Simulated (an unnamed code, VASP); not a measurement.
## Cross-check of C (undercooled, nearly rigid carbon at 4800 K) between VASP and the unnamed code

Wanted: the spread between two codes on one cell, functional and k mesh. The cell is taken from a series of runs on this material, whose earlier steps may have relaxed, scaled, displaced or heated it; both programs get it as it stands.

Calculated with the unnamed code; plane waves, with VASP 6.6.1 beside it; PBE.

## 1. Set-up

The cell holds 160 atoms: 160 C. Cell: a = 12.112 Å, b = 12.112 Å, c = 12.112 Å, α = 90.0°, β = 90.0°, γ = 90.0°. As first built, before any earlier steps moved the atoms or strained the cell (in the runner's words): 160 atoms (160 C) placed at random at 1.8 g/cm^3, melted at 5500 K for 10 ps at fixed volume with the LCBOP (Los and Fasolino, Phys. Rev. B 68, 024107 (2003)). Snapshot at the end of a hold of 5 ps at 4800 K and fixed volume.

## 2. The unnamed code: single point, PBE

The unnamed code runs on its default PAW (the set named soft_2) files.

With cell and atoms fixed, the geometry can't cause a difference; cores, projectors, grids and the points listed under the comparison can.

The input, input.yaml:

```yaml
crystal:
  lattice:
    - [12.1119, 0.0, 0.0]
    - [0.0, 12.1119, 0.0]
    - [0.0, 0.0, 12.1119]
  atoms:
    - { symbol: C, position: [0.66216, 0.90769, 0.44733] }
    - { symbol: C, position: [0.84477, 0.67444, 0.82657] }
    - { symbol: C, position: [0.41799, 0.32402, 0.02276] }
    - { symbol: C, position: [0.16798, 0.26306, 0.40866] }
    - { symbol: C, position: [0.94095, 0.76162, 0.17236] }
    - { symbol: C, position: [0.76863, 0.05854, 0.54924] }
    - { symbol: C, position: [0.85538, 0.12709, 0.28226] }
    - { symbol: C, position: [0.50879, 0.41389, 0.68543] }
    - { symbol: C, position: [0.81343, 0.17356, 0.86636] }
    - { symbol: C, position: [0.07187, 0.32848, 0.26456] }
    - { symbol: C, position: [0.76629, 0.77109, 0.82799] }
    - { symbol: C, position: [0.7851, 0.92926, 0.28142] }
    - { symbol: C, position: [0.0452, 0.24659, 0.89547] }
    - { symbol: C, position: [0.23593, 0.99515, 0.51288] }
    - { symbol: C, position: [0.1992, 0.56142, 0.22644] }
    - { symbol: C, position: [0.57772, 0.13899, 0.16578] }
    - { symbol: C, position: [0.26362, 0.53731, 0.94062] }
    - { symbol: C, position: [0.27537, 0.30955, 0.90077] }
    - { symbol: C, position: [0.36373, 0.05972, 0.02403] }
    - { symbol: C, position: [0.28972, 0.99796, 0.83056] }
    - { symbol: C, position: [0.13541, 0.58853, 0.5587] }
    - { symbol: C, position: [0.07563, 0.36226, 0.37948] }
    - { symbol: C, position: [0.94644, 0.59341, 0.5414] }
    - { symbol: C, position: [0.07037, 0.80062, 0.35549] }
    - { symbol: C, position: [0.81742, 0.84371, 0.05137] }
    - { symbol: C, position: [0.99112, 0.37252, 0.91506] }
    - { symbol: C, position: [0.23079, 0.27769, 0.51178] }
    - { symbol: C, position: [0.53064, 0.9373, 0.9945] }
    - { symbol: C, position: [0.82102, 0.22611, 0.66236] }
    - { symbol: C, position: [0.4358, 0.96677, 0.04586] }
[... 124 atom lines left out ...]
    - { symbol: C, position: [0.59145, 0.4366, 0.95736] }
    - { symbol: C, position: [0.28139, 0.85202, 0.36153] }
    - { symbol: C, position: [0.18131, 0.24075, 0.86805] }
    - { symbol: C, position: [0.68055, 0.77306, 0.90882] }
    - { symbol: C, position: [0.51595, 0.80821, 0.66395] }
    - { symbol: C, position: [0.66785, 0.57015, 0.71215] }
kpoints:
  mp_grid: { grid: [1, 1, 1] }
hamiltonian:
  xc: pbe
scf:
  occupations: { method: fermi_dirac, width: 0.025 }
output:
  forces: true
```

Started as:

```bash
dft run input.yaml --threads 4 --pin off --max-ram 8192MiB --backend cpu --events-out ev --progress --plain --runs-dir out
```

Numbers of over 12 decimals in the logs are rounded to 6 here.

Output:

```text
Engine: dft, aarch64-unknown-linux-gnu
Pseudopotentials: kind: paw
Pseudopotential: C, paw, valence charge 4, recommended cutoff 420 eV (normal), C.paw
Functional definition: PBE
  parameter kappa = 0.804
  parameter beta = 0.066725
  exchange = pbe_x(kappa = kappa, mu = beta*pi^2/3)
  correlation = pbe_c(beta = beta)
Crystal: 160 atoms, lattice volume = 1776.793 Å³
Basis set: ecut = 420 eV, 34697 PW (Γ), exchange–correlation on 162×162×162 points (8 copies of the dense FFT grid, shifted against one another)
Bands: 480, of which v1, the nominal top of the filled ones, is band 320 counted from 1 (319 counted from 0)
Symmetry: 1 space group operations
Space group: P1 (ITA 1), of the structure as read, at distance tolerance 1.2e-4 Å
k-points: 1
Non-local potential: C, projectors of the file, l = 0: 2, l = 1: 2, l = 2: 1
PAW form: soft (Blöchl's): semilocal exchange-correlation on the pseudo side does not see the compensation charge
PAW one-centre angular grid: C, 110 points (default); XC on 64 Gauss nodes
Initial density: superposition of atomic densities (neutral atoms: chi_scale 0, normalization atom), corrected by the library's trained network
Initial wavefunctions: pseudopotential atomic-orbital guess
Functional: x = pbe(κ = 0.804, μ = 0.219515), c = pbe(β = 0.066725)
SCF iter   1: F=—  HF=-39898.115633 eV  |F-HF|=—  |Δ(HF+E_count)|=         —  Δρ=1.69e-2  dr2=9.78e0  ethr=1.77e-3  ⟨swp⟩=6.0  Hψ=2090  notcnv=0  defer=79
preconditioner: auto → LDOS  [metal: Δε(μ)=0.047 eV  Ē_g=12.307 eV  σ=0.025 eV  W_gap=0.44  n_scr=364 (ndim 8)  ℏωp=22.3 eV  f_vac=0.126  D(μ)=49.60/eV (n_scr^D=340)  β→1.0]
SCF iter   2: F=—  HF=-39897.179840 eV  |F-HF|=—  |Δ(HF+E_count)|=   9.36e-1  Δρ=7.77e-3  dr2=1.53e0  ethr=1.53e-3  ⟨swp⟩=3.0  Hψ=807  notcnv=0  defer=136
SCF iter   3: F=—  HF=-39897.001860 eV  |F-HF|=—  |Δ(HF+E_count)|=   1.78e-1  Δρ=3.65e-3  dr2=4.65e-1  ethr=2.38e-4  ⟨swp⟩=2.0  Hψ=681  notcnv=0  defer=136
SCF iter   4: F=—  HF=-39896.953916 eV  |F-HF|=—  |Δ(HF+E_count)|=   4.79e-2  Δρ=1.58e-3  dr2=8.87e-2  ethr=7.26e-5  ⟨swp⟩=2.0  Hψ=681  notcnv=0  defer=136
SCF iter   5: F=—  HF=-39896.943963 eV  |F-HF|=—  |Δ(HF+E_count)|=   9.95e-3  Δρ=6.54e-4  dr2=1.34e-2  ethr=1.39e-5  ⟨swp⟩=2.0  Hψ=657  notcnv=0  defer=136
SCF iter   6: F=—  HF=-39896.942825 eV  |F-HF|=—  |Δ(HF+E_count)|=   1.14e-3  Δρ=2.88e-4  dr2=2.50e-3  ethr=2.10e-6  ⟨swp⟩=2.0  Hψ=658  notcnv=0  defer=136
SCF iter   7: F=—  HF=-39896.942660 eV  |F-HF|=—  |Δ(HF+E_count)|=   1.65e-4  Δρ=1.24e-4  dr2=4.31e-4  ethr=3.90e-7  ⟨swp⟩=2.0  Hψ=441  notcnv=0  defer=136
SCF iter   8: F=—  HF=-39896.942620 eV  |F-HF|=—  |Δ(HF+E_count)|=   4.09e-5  Δρ=5.98e-5  dr2=1.09e-4  ethr=6.73e-8  ⟨swp⟩=2.0  Hψ=531  notcnv=0  defer=136
SCF iter   9: F=—  HF=-39896.942605 eV  |F-HF|=—  |Δ(HF+E_count)|=   1.41e-5  Δρ=2.91e-5  dr2=2.58e-5  ethr=1.70e-8  ⟨swp⟩=2.0  Hψ=590  notcnv=0  defer=136
SCF iter  10: F=—  HF=-39896.946134 eV  |F-HF|=—  |Δ(HF+E_count)|=   3.53e-3  Δρ=1.57e-5  dr2=6.96e-6  ethr=4.03e-9  ⟨swp⟩=2.0  Hψ=762  notcnv=0  defer=136
SCF iter  11: F=—  HF=-39896.946134 eV  |F-HF|=—  |Δ(HF+E_count)|=   4.38e-7  Δρ=8.99e-6  dr2=2.34e-6  ethr=1.09e-9  ⟨swp⟩=2.0  Hψ=442  notcnv=0  defer=136
SCF iter  12: F=—  HF=-39896.946133 eV  |F-HF|=—  |Δ(HF+E_count)|=   1.81e-7  Δρ=4.83e-6  dr2=6.49e-7  ethr=3.66e-10  ⟨swp⟩=2.0  Hψ=533  notcnv=0  defer=136
SCF iter  13: F=—  HF=-39896.946133 eV  |F-HF|=—  |Δ(HF+E_count)|=   5.32e-8  Δρ=2.59e-6  dr2=2.01e-7  ethr=1.01e-10  ⟨swp⟩=2.0  Hψ=583  notcnv=0  defer=136
SCF iter  14: F=-39896.946133 eV  HF=-39896.946133 eV  |F-HF|=4.98e-8  |Δ(HF+E_count)|=   1.13e-8  Δρ=1.46e-6  dr2=6.36e-8  ethr=1.56e-11  ⟨swp⟩=3.0  Hψ=1119  notcnv=0
SCF 1 converged in 14 iterations: F = -39896.946133 eV  dr2 = 6.36e-8
  greatest PAW one-centre occupation: 0.722 electrons in one spin orbital (limit 2), on the C atom at site 27 (counted from 0), in its partial waves of l = 0
SCF converged after 14 iterations
Free energy (F): -39896.946133 eV
Harris-Foulkes:  -39896.946133 eV  (|F-HF|=4.98e-8)
Internal energy: -39896.828066 eV  (E = F + TS)
E sigma→0 (E₀):  -39896.887099 eV
Entropy (-TS):   -0.118068 eV (-0.738 meV/atom)
Fermi energy:    4.333103 eV
--- Per-component energies (eV) ---
  E_band       = -2410.695256
  E_kinetic    = 13881.892409
  E_local      = -33446.969559  (includes V_loc(G=0)·N_el)
  E_nonlocal   = 4325.198529
  E_hartree    = 11529.695691
  E_xc         = -7471.592661
  E_vxc        = -9234.546934  (∫ρ·V_xc dr)
  E_paw        = -15821.032186  (= ΣΔE_a)
  E_vpaw       = -995.660983  (= ΣTr[D̂ρ^β])
  E_aug_tail   = 0.001119  (compensation charges beyond the density's cutoff)
  E_ewald      = -12894.021408
  E_smearing   = -0.118068  (= −TS)
  E_closure    = 0.000000  (closes the sum)
  Σ components = -39896.946133   (vs F -39896.946133, Δ=0.00e0)
--- Forces (eV/Å), atoms counted from 1 ---
  atom   1  C     -3.71767638    -3.64846298     2.95645788
  atom   2  C      0.50215789    -3.08529997    -2.18846581
  atom   3  C      0.89240156    -3.20357657     4.09417187
  atom   4  C      3.01662047    -0.03541402     1.93583785
  atom   5  C      2.24812622    -2.05589598     1.79115934
  atom   6  C     -3.60116578   -13.82093351    -1.08282115
  atom   7  C      0.42737674     1.77994394     1.20957197
  atom   8  C      3.61951263     1.27361306    -6.72916216
  atom   9  C     -6.32260767     0.55208768     2.09915234
  atom  10  C      0.66497739     0.46047397    -4.81746233
  atom  11  C      5.89199204    -0.84344799     1.15989875
  atom  12  C      2.42182582    -2.95369543     1.03756878
  atom  13  C     -5.14328184     4.89901313     0.50932051
  atom  14  C     -1.31872219     1.36110207     0.04977156
  atom  15  C      0.38533147     0.92539272    -3.41459128
  atom  16  C      1.74953494     0.29212165    -0.52974469
  atom  17  C     -3.52438974    -1.20718708     1.98140252
  atom  18  C      0.23945012    -0.34682420    -0.47252851
  atom  19  C     -0.90292496     0.91459871     0.13889235
  atom  20  C      1.11355602    -3.25568526     1.12606838
  atom  21  C     12.71040972    -3.24230543     0.55053853
  atom  22  C      0.76704978    -3.70992398    -1.44556764
  atom  23  C     -2.47989392     3.21970469    -1.44255756
  atom  24  C      0.34954489    -2.24515149    -3.88957370
[...]
atom 153  C     11.48154060    -0.20117114     3.95303742
  atom 154  C      1.63198240     3.45089348    -2.75384966
  atom 155  C     -3.41834932     0.31691155     3.81282653
  atom 156  C     -1.34528204    -3.71739284    -6.87175397
  atom 157  C     -3.77910218     1.01454039    -0.00241703
  atom 158  C      3.98653280     1.51078684    -1.16509973
  atom 159  C     -2.10606416    -0.63028485     2.34712230
  atom 160  C      4.05814619     1.87475187     4.09882607
  max |Σ_I F_I| component: 1.44e-4 eV/Å
```

Wall time 34 s (4 threads of Arm Neoverse V2, shared host); peak memory 2.4 GiB.

The column dr2 measures how far the density is from self-consistency, as an energy; F and HF (Harris–Foulkes) agree once it is small.

## 3. VASP: single point, PBE

The same cell, functional, mesh and smearing now go to VASP, with its own data sets.

Lines of VASP's logs that name or quote its potential files are left out.

The input, INCAR:

```
SYSTEM = C
PREC = Accurate
ENCUT = 520
EDIFF = 1E-06
NELM = 120
ISMEAR = -1
SIGMA = 0.025
LREAL = Auto
ALGO = Normal
GGA = PE
NBANDS = 432
LORBIT = 11
LWAVE = .FALSE.
LCHARG = .FALSE.
ISIF = 2
LASPH = .TRUE.
GGA_COMPAT = .FALSE.
```

The input, POSCAR:

```
C
1.0
   12.1119000000      0.0000000000      0.0000000000
    0.0000000000     12.1119000000      0.0000000000
    0.0000000000      0.0000000000     12.1119000000
C
160
Direct
    0.6621600000      0.9076900000      0.4473300000
    0.8447700000      0.6744400000      0.8265700000
    0.4179900000      0.3240200000      0.0227600000
    0.1679800000      0.2630600000      0.4086600000
    0.9409500000      0.7616200000      0.1723600000
    0.7686300000      0.0585400000      0.5492400000
    0.8553800000      0.1270900000      0.2822600000
    0.5087900000      0.4138900000      0.6854300000
    0.8134300000      0.1735600000      0.8663600000
    0.0718700000      0.3284800000      0.2645600000
    0.7662900000      0.7710900000      0.8279900000
    0.7851000000      0.9292600000      0.2814200000
    0.0452000000      0.2465900000      0.8954700000
    0.2359300000      0.9951500000      0.5128800000
    0.1992000000      0.5614200000      0.2264400000
    0.5777200000      0.1389900000      0.1657800000
    0.2636200000      0.5373100000      0.9406200000
    0.2753700000      0.3095500000      0.9007700000
    0.3637300000      0.0597200000      0.0240300000
    0.2897200000      0.9979600000      0.8305600000
    0.1354100000      0.5885300000      0.5587000000
    0.0756300000      0.3622600000      0.3794800000
    0.9464400000      0.5934100000      0.5414000000
    0.0703700000      0.8006200000      0.3554900000
    0.8174200000      0.8437100000      0.0513700000
    0.9911200000      0.3725200000      0.9150600000
    0.2307900000      0.2776900000      0.5117800000
    0.5306400000      0.9373000000      0.9945000000
    0.8210200000      0.2261100000      0.6623600000
    0.4358000000      0.9667700000      0.0458600000
[... 124 atom lines left out ...]
    0.5914500000      0.4366000000      0.9573600000
    0.2813900000      0.8520200000      0.3615300000
    0.1813100000      0.2407500000      0.8680500000
    0.6805500000      0.7730600000      0.9088200000
    0.5159500000      0.8082100000      0.6639500000
    0.6678500000      0.5701500000      0.7121500000
```

The input, KPOINTS:

```
Automatic mesh
0
Gamma
1 1 1
0 0 0
```

PAW data sets: C (PBE family, release 64).

Started as:

```bash
export OMP_NUM_THREADS=3
mpirun -np 1 vasp_gam
```

Output:

```text
[banner, memory and clock lines left out]
running    1 mpi-ranks, on    1 nodes
[...]
Offloading initialized ...    1 GPUs detected
[...]
LDA part: xc-table for (Slater+PW92), standard interpolation
 POSCAR, INCAR and KPOINTS ok, starting setup
[...]
entering main loop
       N       E                     dE             d eps       ncg     rms          rms(c)
DAV:   1     0.450141127443E+04    0.45014E+04   -0.35536E+05   864   0.143E+03
DAV:   2    -0.811124742508E+03   -0.53125E+04   -0.50292E+04  1120   0.324E+02
DAV:   3    -0.127441007187E+04   -0.46329E+03   -0.44330E+03  1032   0.943E+01
DAV:   4    -0.129252961300E+04   -0.18120E+02   -0.17869E+02  1128   0.191E+01
[...]
DAV:  20    -0.122279890014E+04   -0.10174E-05   -0.29620E-05   952   0.100E-02    0.124E-02
DAV:  21    -0.122279890055E+04   -0.40972E-06   -0.11398E-05   896   0.606E-03    0.756E-03
DAV:  22    -0.122279889994E+04    0.60656E-06   -0.42550E-06   816   0.382E-03
   1 F= -.12227989E+04 E0= -.12227399E+04  d E =-.118094E+00
```

Parts of OUTCAR (step 3):

```text
  FREE ENERGIE OF THE ION-ELECTRON SYSTEM (eV)
  ---------------------------------------------------
  free  energy   TOTEN  =     -1222.7988999433 eV

  energy  without entropy=    -1222.6808055077  energy(sigma->0) =    -1222.73985273
```

The run ends at a pressure of -11.44 GPa, with forces up to 18 eV/Å.

## 4. Side by side

Known differences besides the potentials themselves: the cutoff is 420 eV in the unnamed code and 520 eV in VASP (PREC = Accurate, projectors in real space). Total energies have different zeros and are not compared.

Forces on 9 of the 160 atoms, those with the largest forces and the largest differences (eV/Å; atoms numbered as in POSCAR):

```
atom          unnamed x, y, z             VASP x, y, z
  C6  -3.601, -13.821, -1.083  -3.632, -13.858, -1.090
 C21    12.710, -3.242, 0.551    12.776, -3.282, 0.571
 C43  -13.051, -2.134, -1.382  -13.094, -2.146, -1.401
 C59    -8.525, 3.681, -3.399    -8.561, 3.748, -3.419
 C65   -1.877, -8.323, -9.471   -1.867, -8.339, -9.486
 C78    -1.248, 3.047, -9.350    -1.253, 3.103, -9.418
 C79    8.029, 12.807, -0.039    8.072, 12.860, -0.026
 C99    -4.590, 16.450, 3.951    -4.607, 16.498, 3.936
C148     6.424, 7.483, -8.354     6.429, 7.490, -8.378
```

The forces differ by 22 meV/Å r.m.s., which is 0.7 % of the r.m.s. force of 3.247 eV/Å (both taken over all components).

## 5. Outcome

| Quantity | Value |
| --- | --- |
| r.m.s. force difference (single point, PBE) | 0.68 % of the r.m.s. force |

The r.m.s. force difference is 0.68 % of the r.m.s. force (single point, PBE), within the 3 % picked in this series as the mark of a large difference. Such differences can come from data sets, numerical settings and the points named under the comparisons, not from the functional's error against experiment.

[Lines on the potential files, build, host, timing and source positions are cut from VASP's logs without a mark.]

[Logs are printed without paths, hosts, clocks, repeated set-up lines and the standing remarks that a program may print on its own settings, such as how far it seeks lower states.]

[Hosts, paths, dates, database ids (printed as entryN), source tags and the programs' standing remarks are cut or masked in the printed files.]

[VASP runs that did not converge can be left out without a line of their own.]
